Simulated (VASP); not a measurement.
# P on the B site in a supercell of LaB6, part 3 of 4

Aim: the formation energy and local structure of P on the B site in LaB6. The start is a cell from a database of measured crystal structures.

VASP 6.6.1, plane waves and PAW; the level of theory is named at each step.

So far. Step 4 (Reference P): The run ended after 2 ionic steps, 0.000 eV below its first step, once forces and stress met EDIFFG = -0.02. Step 4 (Reference P): Energy at zero smearing: -35.91496 eV.

## (5) Reference B

This step: r2SCAN; plane waves and PAW (B) (VASP 6.6.1).

System of this step: B. It takes space group R-3m (No. 166, trigonal). The conventional cell has a = 4.898 Å, b = 4.898 Å, c = 12.524 Å, α = 90.00°, β = 90.00°, γ = 120.00°. Nearest to B lie 6 B at 1.67 to 1.80 Å. B has 5 B at 1.77 to 1.80 Å nearest.

The reference for B is its crystal, relaxed at the cutoff of the large cell.

Contents of INCAR:

```
SYSTEM = B
PREC = Normal
ENCUT = 320
EDIFF = 1E-05
NELM = 120
ISMEAR = 0
SIGMA = 0.1
LREAL = Auto
ALGO = Normal
METAGGA = R2SCAN
LASPH = .TRUE.
NBANDS = 30
LORBIT = 11
LWAVE = .FALSE.
LCHARG = .FALSE.
KPAR = 4
IBRION = 2
NSW = 25
ISIF = 3
EDIFFG = -0.02
POTIM = 0.4
```

Contents of POSCAR:

```
B
1.0
    2.4491963929      1.4140441968      4.1747204365
   -2.4491963929      1.4140441968      4.1747204365
    0.0000000000     -2.8280883935      4.1747204365
B
12
Direct
    0.0099700400      0.6542851200      0.0099700400
    0.0099700400      0.0099700400      0.6542851200
    0.6542851200      0.0099700400      0.0099700400
    0.3457148800      0.9900299600      0.9900299600
    0.9900299600      0.3457148800      0.9900299600
    0.9900299600      0.9900299600      0.3457148800
    0.2205655700      0.6316348300      0.2205655700
    0.2205655700      0.2205655700      0.6316348300
    0.6316348300      0.2205655700      0.2205655700
    0.3683651700      0.7794344300      0.7794344300
    0.7794344300      0.3683651700      0.7794344300
    0.7794344300      0.7794344300      0.3683651700
```

Contents of KPOINTS:

```
Automatic mesh
0
Gamma
7 7 7
0 0 0
```

The projector-augmented-wave data sets are B (PBE family, release 64).

Run with:

```sh
$ mpirun -np 4 vasp_std
```

Log:

```text
[banner, memory and clock lines left out]
running    4 mpi-ranks, on    1 nodes
 distrk:  each k-point on    1 cores,    4 groups
 distr:  one band on    1 cores,    1 groups

 POSCAR found type information on POSCAR B
 POSCAR found :  1 types and      12 ions
 [... a notice as in an earlier step ...]

 LDA part: xc-table for (None), standard interpolation
 POSCAR, INCAR and KPOINTS ok, starting setup
 FFT: planning ... GRIDC
 FFT: planning ... GRID_SOFT
 FFT: planning ... GRID
 WAVECAR not read
 entering main loop
       N       E                     dE             d eps       ncg     rms          rms(c)
DAV:   1     0.219065891758E+02    0.21907E+02   -0.12685E+04  2640   0.771E+02
DAV:   2    -0.937075756980E+02   -0.11561E+03   -0.11057E+03  3360   0.169E+02
DAV:   3    -0.975123971335E+02   -0.38048E+01   -0.37808E+01  3480   0.287E+01
DAV:   4    -0.975358672426E+02   -0.23470E-01   -0.23455E-01  3460   0.238E+00
DAV:   5    -0.975361004192E+02   -0.23318E-03   -0.23315E-03  3448   0.229E-01    0.118E+01
DAV:   6    -0.884245176865E+02    0.91116E+01   -0.42179E+00  3032   0.113E+01    0.686E+00
DAV:   7    -0.880758267875E+02    0.34869E+00   -0.19172E+00  3280   0.693E+00    0.221E+00
DAV:   8    -0.880590634831E+02    0.16763E-01   -0.24142E-01  3176   0.266E+00    0.326E-01
DAV:   9    -0.880594189642E+02   -0.35548E-03   -0.12555E-02  3316   0.616E-01    0.139E-01
DAV:  10    -0.880598387731E+02   -0.41981E-03   -0.14163E-03  3176   0.200E-01    0.413E-02
DAV:  11    -0.880598598931E+02   -0.21120E-04   -0.99809E-05  3416   0.582E-02    0.184E-02
DAV:  12    -0.880598644207E+02   -0.45276E-05   -0.22320E-05  2696   0.274E-02
   1 F= -.88059864E+02 E0= -.88059864E+02  d E =-.880599E+02
 curvature:   0.00 expect dE= 0.000E+00 dE for cont linesearch  0.000E+00
 trial: gam= 0.00000 g(F)=  0.898E-04 g(S)=  0.715E-02 ort = 0.000E+00 (trialstep = 0.100E+01)
 search vector abs. value=  0.724E-02
 bond charge predicted
       N       E                     dE             d eps       ncg     rms          rms(c)
DAV:   1    -0.880620148389E+02   -0.21549E-02   -0.47689E-02  3018   0.145E+00    0.127E-01
DAV:   2    -0.880624962000E+02   -0.48136E-03   -0.14964E-03  3304   0.215E-01    0.792E-02
DAV:   3    -0.880624310662E+02    0.65134E-04   -0.28943E-04  3176   0.902E-02    0.196E-02
DAV:   4    -0.880624336226E+02   -0.25563E-05   -0.33733E-05  2774   0.315E-02
   2 F= -.88062434E+02 E0= -.88062434E+02  d E =-.256920E-02
[...]
3 F= -.88062685E+02 E0= -.88062685E+02  d E =-.282011E-02
 curvature:  -0.38 expect dE=-0.196E-03 dE for cont linesearch -0.605E-08
 trial: gam= 0.06911 g(F)=  0.508E-03 g(S)=  0.269E-05 ort = 0.107E-04 (trialstep = 0.954E+00)
 search vector abs. value=  0.547E-03
 bond charge predicted
       N       E                     dE             d eps       ncg     rms          rms(c)
DAV:   1    -0.880628913048E+02   -0.19685E-03   -0.17809E-02  2766   0.689E-01    0.344E-02
DAV:   2    -0.880629008084E+02   -0.95036E-05   -0.45711E-04  3256   0.114E-01    0.181E-02
DAV:   3    -0.880628941823E+02    0.66260E-05   -0.29207E-05  3228   0.298E-02
   4 F= -.88062894E+02 E0= -.88062894E+02  d E =-.209652E-03
 trial-energy change:   -0.000210  1 .order   -0.000215   -0.000488    0.000058
 step:   0.8531(harm=  0.8531)  dis= 0.00147  next Energy=   -88.062903 (dE=-0.218E-03)
 reached required accuracy - stopping structural energy minimisation
```

Wall time 27 s (4 MPI ranks of Intel Xeon 6975P-C (Granite Rapids), shared host); peak memory 0.62 GiB.

Parts of OUTCAR (step 5):

```text
   k-points           NKPTS =     44   k-points in BZ     NKDIM =     44   number of bands    NBANDS=     30

   ENCUT  =  320.0 eV  23.52 Ry    4.85 a.u.   7.35  7.35  7.35*2*pi/ulx,y,z

   NELECT =      36.0000    total number of electrons

 E-fermi :   6.3899

 k-point     1 :       0.0000    0.0000    0.0000
  band No.  band energies     occupation
    ...
     14       1.3093      2.00000
     15       4.5591      2.00000
     16       5.0524      2.00000
     17       5.0524      2.00000
     18       5.6118      2.00000
     19       7.6176      0.00000
     20      10.9019      0.00000
     21      10.9019      0.00000
     22      11.0948      0.00000
     23      11.0948      0.00000
    ...

  Total       -0.0438880     -0.0438880      0.0452526      0.0000000      0.0000000      0.0000000
  in kB       -0.8160431     -0.8160431      0.8414163      0.0000000      0.0000000      0.0000000
  external PRESSURE =      -0.2635567 kB  Pullay stress =       0.0000000 kB

 POSITION                                       TOTAL-FORCE (eV/Angst)
 -----------------------------------------------------------------------------------
     -1.57490      0.90927      2.80608         0.002119     -0.001223      0.009124
      0.00000     -1.81854      2.80608        -0.000000      0.002447      0.009124
      1.57490      0.90927      2.80608        -0.002119     -0.001223      0.009124
     -1.57490     -0.90927      9.68236         0.002119      0.001223     -0.009124
      1.57490     -0.90927      9.68236        -0.002119      0.001223     -0.009124
      0.00000      1.81854      9.68236        -0.000000     -0.002447     -0.009124
     -1.00322      0.57921      4.46635        -0.005146      0.002971      0.001548
      0.00000     -1.15841      4.46635        -0.000000     -0.005942      0.001548
      1.00322      0.57921      4.46635         0.005146      0.002971      0.001548
     -1.00322     -0.57921      8.02210        -0.005146     -0.002971     -0.001548
      1.00322     -0.57921      8.02210         0.005146     -0.002971     -0.001548
      0.00000      1.15841      8.02210        -0.000000      0.005942     -0.001548
 -----------------------------------------------------------------------------------
    total drift:                                0.000000      0.000000     -0.000000

  FREE ENERGIE OF THE ION-ELECTRON SYSTEM (eV)
  ---------------------------------------------------
  free  energy   TOTEN  =       -88.0628941823 eV

  energy  without entropy=      -88.0628941823  energy(sigma->0) =      -88.06289418

[... 1 part as in an earlier step ...]

[... 15 further parts left out ...]
```

The run keeps the 12 symmetry operations of its start, so it cannot find a distortion of lower symmetry.

The steps of the relaxation:

| step | energy less that of the first step (eV) | largest force (eV/Å) | pressure (GPa) | volume (Å³) |
| --- | --- | --- | --- | --- |
| 1 | 0.0000 | 0.0179 | -1.57 | 86.75 |
| 2 | -0.0026 | 0.0588 | 0.50 | 86.04 |
| 3 | -0.0028 | 0.0468 | 0.02 | 86.20 |
| 4 | -0.0030 | 0.0094 | -0.03 | 86.17 |

| conventional cell, symmetrised | before | after | change |
| --- | --- | --- | --- |
| a (Å) | 4.898 | 4.889 | -0.2 % |
| b (Å) | 4.898 | 4.889 | -0.2 % |
| c (Å) | 12.524 | 12.488 | -0.3 % |
| volume (Å³/atom) | 7.23 | 7.18 | -0.7 % |

Final coordinates:

```
B
1.0
     2.44446    1.41131    4.16282
    -2.44446    1.41131    4.16282
     0.00000   -2.82262    4.16282
B
12
Cartesian
  -1.5749 0.9093 2.8061
  0.0000 -1.8185 2.8061
  1.5749 0.9093 2.8061
  -1.5749 -0.9093 9.6824
  1.5749 -0.9093 9.6824
  0.0000 1.8185 9.6824
  -1.0032 0.5792 4.4663
  0.0000 -1.1584 4.4663
  1.0032 0.5792 4.4663
  -1.0032 -0.5792 8.0221
  1.0032 -0.5792 8.0221
  0.0000 1.1584 8.0221
```

Numbers from this step:

```yaml
electronic_cycles: 22
electrons: 36
free_energy_toten: -88.0629 eV
fermi_energy: 6.390 eV
gap_on_the_k_mesh: 1.607 eV
least_direct_gap_on_the_k_mesh: 1.991 eV
```

The run ended after 4 ionic steps, 0.003 eV below its first step, once forces and stress met EDIFFG = -0.02.

Energy at zero smearing: -88.06289 eV.

## (6) Reference La

This step: r2SCAN; plane waves and PAW (La) (VASP 6.6.1).

System of this step: La. The structure is hexagonal, space group P6_3/mmc (No. 194). The conventional cell has a = 3.750 Å, b = 3.750 Å, c = 6.071 Å, α = 90.00°, β = 90.00°, γ = 120.00°. Nearest to La lie 12 La at 3.73 to 3.75 Å.

La is not exchanged here; its energy serves the host's formation enthalpy.

Edit INCAR of step 5 so:

```diff
@@ -1,2 +1,2 @@
-SYSTEM = B
+SYSTEM = La
 PREC = Normal
@@ -5,3 +5,3 @@
 NELM = 120
-ISMEAR = 0
+ISMEAR = 1
 SIGMA = 0.1
@@ -11,3 +11,3 @@
 LASPH = .TRUE.
-NBANDS = 30
+NBANDS = 17
 LORBIT = 11
```

Contents of POSCAR:

```
La
1.0
    3.7500000000      0.0000000000      0.0000000000
   -1.8750000000      3.2475952642      0.0000000000
    0.0000000000      0.0000000000      6.0712500000
La
2
Direct
    0.0000000000      0.0000000000      0.0000000000
    0.3333333333      0.6666666667      0.5000000000
```

Contents of KPOINTS:

```
Automatic mesh
0
Gamma
8 8 5
0 0 0
```

PAW data sets: La (PBE family, release 64).

Run with:

```sh
$ mpirun -np 4 vasp_std
```

Log:

```text
[banner, memory and clock lines left out]
running    4 mpi-ranks, on    1 nodes
 distrk:  each k-point on    1 cores,    4 groups
 distr:  one band on    1 cores,    1 groups

 POSCAR found type information on POSCAR La
 POSCAR found :  1 types and       2 ions
 [... a notice as in an earlier step ...]

 [... a notice as in an earlier step ...]

 LDA part: xc-table for (None), standard interpolation
 POSCAR, INCAR and KPOINTS ok, starting setup
 FFT: planning ... GRIDC
 FFT: planning ... GRID_SOFT
 FFT: planning ... GRID
 WAVECAR not read
 entering main loop
       N       E                     dE             d eps       ncg     rms          rms(c)
DAV:   1     0.168758287910E+03    0.16876E+03   -0.58968E+03  1020   0.122E+03
DAV:   2    -0.354483065373E+02   -0.20421E+03   -0.20200E+03  1492   0.317E+02
DAV:   3    -0.632897860416E+02   -0.27841E+02   -0.27281E+02  1764   0.131E+02
DAV:   4    -0.661883015187E+02   -0.28985E+01   -0.28854E+01  2040   0.354E+01
DAV:   5    -0.663970407908E+02   -0.20874E+00   -0.20800E+00  1656   0.939E+00    0.375E+00
DAV:   6    -0.593787870371E+02    0.70183E+01   -0.19222E+00  2014   0.838E+00    0.218E+00
DAV:   7    -0.593870866471E+02   -0.82996E-02   -0.14839E-01  1976   0.307E+00    0.932E-01
DAV:   8    -0.593891526545E+02   -0.20660E-02   -0.18914E-02  2024   0.109E+00    0.158E-01
DAV:   9    -0.593894142260E+02   -0.26157E-03   -0.14074E-03  1952   0.273E-01    0.654E-02
DAV:  10    -0.593895794925E+02   -0.16527E-03   -0.55589E-04  1960   0.150E-01    0.139E-02
DAV:  11    -0.593895806902E+02   -0.11977E-05   -0.40960E-05  1496   0.600E-02
   1 F= -.59389581E+02 E0= -.59389691E+02  d E =-.593896E+02
 curvature:   0.00 expect dE= 0.000E+00 dE for cont linesearch  0.000E+00
 trial: gam= 0.00000 g(F)=  0.832E-45 g(S)=  0.955E-02 ort = 0.000E+00 (trialstep = 0.100E+01)
 search vector abs. value=  0.955E-02
 bond charge predicted
       N       E                     dE             d eps       ncg     rms          rms(c)
DAV:   1    -0.594388785367E+02   -0.49299E-01   -0.19786E+00  1972   0.200E+01    0.107E+00
DAV:   2    -0.594039325479E+02    0.34946E-01   -0.14278E-01  1829   0.408E+00    0.503E-01
DAV:   3    -0.593961080348E+02    0.78245E-02   -0.50275E-02  1903   0.211E+00    0.954E-02
DAV:   4    -0.593964547027E+02   -0.34667E-03   -0.32878E-03  1944   0.415E-01    0.661E-02
DAV:   5    -0.593966560990E+02   -0.20140E-03   -0.73254E-04  1928   0.184E-01    0.461E-02
DAV:   6    -0.593966841271E+02   -0.28028E-04   -0.40620E-04  1896   0.151E-01    0.713E-03
DAV:   7    -0.593966838448E+02    0.28228E-06   -0.17682E-05  1384   0.466E-02
   2 F= -.59396684E+02 E0= -.59396967E+02  d E =-.710315E-02
[...]
3 F= -.59398833E+02 E0= -.59399315E+02  d E =-.925182E-02
[...]
4 F= -.59398887E+02 E0= -.59399338E+02  d E =-.930627E-02
[...]
5 F= -.59401047E+02 E0= -.59401575E+02  d E =-.215987E-02
[...]
6 F= -.59402266E+02 E0= -.59402810E+02  d E =-.337865E-02
[...]
7 F= -.59400908E+02 E0= -.59401613E+02  d E =-.202068E-02
 curvature:  14.21 expect dE= 0.177E-01 dE for cont linesearch  0.172E-01
 ZBRENT: bracketing found
 ZBRENT: interpolating
 opt :   2.9190  next Energy=   -59.402379 (dE=-0.349E-02)
 bond charge predicted
       N       E                     dE             d eps       ncg     rms          rms(c)
DAV:   1    -0.594217358714E+02   -0.20829E-01   -0.18692E+00  1770   0.292E+01    0.717E-01
DAV:   2    -0.594042209349E+02    0.17515E-01   -0.68060E-02  1695   0.284E+00    0.383E-01
DAV:   3    -0.594020213976E+02    0.21995E-02   -0.22464E-02  2014   0.201E+00    0.879E-02
DAV:   4    -0.594023500395E+02   -0.32864E-03   -0.81783E-04  1622   0.195E-01    0.652E-02
DAV:   5    -0.594024329926E+02   -0.82953E-04   -0.21470E-04  2021   0.172E-01    0.207E-02
DAV:   6    -0.594024280609E+02    0.49317E-05   -0.30308E-05  1308   0.480E-02
   8 F= -.59402428E+02 E0= -.59402976E+02  d E =-.354110E-02
 curvature:  -0.09 expect dE=-0.183E-05 dE for cont linesearch -0.779E-06
 trial: gam=-0.07537 g(F)=  0.216E-45 g(S)=  0.197E-04 ort = 0.148E-03 (trialstep = 0.153E+01)
 search vector abs. value=  0.123E-04
 reached required accuracy - stopping structural energy minimisation
```

The job ended after 39 s (4 MPI ranks; peak memory 0.55 GiB; 2.5 min of CPU time).

Parts of OUTCAR (step 6):

```text
   k-points           NKPTS =     30   k-points in BZ     NKDIM =     30   number of bands    NBANDS=     17

   ENCUT  =  320.0 eV  23.52 Ry    4.85 a.u.   5.47  5.47  8.86*2*pi/ulx,y,z

   NELECT =      22.0000    total number of electrons

 E-fermi :   7.7456

 k-point     1 :       0.0000    0.0000    0.0000
  band No.  band energies     occupation
    ...
      6      -8.9660      2.00000
      7      -8.9659      2.00000
      8      -8.8662      2.00000
      9       4.3991      2.00000
     10       5.8793      2.00000
     11       9.0814     -0.00000
     12       9.0814     -0.00000
     13       9.1201     -0.00000
     14       9.5041     -0.00000
     15       9.5710     -0.00000
    ...

  Total       -0.0095044     -0.0095044     -0.0289463      0.0000000     -0.0000000      0.0000000
  in kB       -0.2000219     -0.2000219     -0.6091800      0.0000000     -0.0000000      0.0000000
  external PRESSURE =      -0.3364079 kB  Pullay stress =       0.0000000 kB

 POSITION                                       TOTAL-FORCE (eV/Angst)
 -----------------------------------------------------------------------------------
      0.00000      0.00000     -0.00000         0.000000      0.000000     -0.000000
     -0.00000      2.21856      2.97669        -0.000000     -0.000000      0.000000
 -----------------------------------------------------------------------------------
    total drift:                               -0.000001      0.000000     -0.000000

  FREE ENERGIE OF THE ION-ELECTRON SYSTEM (eV)
  ---------------------------------------------------
  free  energy   TOTEN  =       -59.4024280609 eV

  energy  without entropy=      -59.4040705604  energy(sigma->0) =      -59.40297556

[... 1 part as in an earlier step ...]

[... 15 further parts left out ...]
```

The run keeps the 24 symmetry operations of its start, so it cannot find a distortion of lower symmetry.

The steps of the relaxation:

| step | energy less that of the first step (eV) | largest force (eV/Å) | pressure (GPa) | volume (Å³) |
| --- | --- | --- | --- | --- |
| 1 | 0.0000 | 0.0000 | 0.71 | 73.94 |
| 2 | -0.0071 | 0.0000 | 0.22 | 75.35 |
| 3 | -0.0093 | 0.0000 | -0.33 | 76.91 |
| 4 | -0.0093 | 0.0000 | -0.22 | 76.67 |
| 5 | -0.0115 | 0.0000 | -0.16 | 76.45 |
| 6 | -0.0127 | 0.0000 | -0.07 | 76.22 |
| 7 | -0.0113 | 0.0000 | 0.11 | 75.75 |
| 8 | -0.0128 | 0.0000 | -0.03 | 76.13 |

| conventional cell, symmetrised | before | after | change |
| --- | --- | --- | --- |
| a (Å) | 3.750 | 3.843 | +2.5 % |
| b (Å) | 3.750 | 3.843 | +2.5 % |
| c (Å) | 6.071 | 5.953 | -1.9 % |
| volume (Å³/atom) | 36.97 | 38.07 | +3.0 % |

Final coordinates:

```xyz
2
Lattice="3.8427 0.0000 0.0000 -1.9213 3.3278 0.0000 0.0000 0.0000 5.9534" Properties=species:S:1:pos:R:3 pbc="T T T"
La    0.0000    0.0000    0.0000
La    0.0000    2.2186    2.9767
```

This step gave:

- electronic cycles: 55
- electrons: 22
- free energy (TOTEN): -59.4024 eV
- energy at zero smearing: -59.4030 eV
- Fermi energy: 7.746 eV
- metallic: yes

The run ended after 8 ionic steps, 0.013 eV below its first step, once forces and stress met EDIFFG = -0.02.

Energy at zero smearing: -59.40298 eV.

(Part 3 of 4 ends here.)

[Lines on the potential files, build, host, timing and source positions are cut from VASP's logs without a mark.]

[Logs are printed without paths, hosts, clocks, repeated set-up lines and the standing remarks that a program may print on its own settings, such as how far it seeks lower states.]

[Hosts, paths, dates, database ids (printed as entryN), source tags and the programs' standing remarks are cut or masked in the printed files.]

[Runs that stopped without an error message from VASP are left out.]

[In band tables of VASP the shares of atoms and orbitals are scaled to a sum of 1 inside the atoms' spheres.]
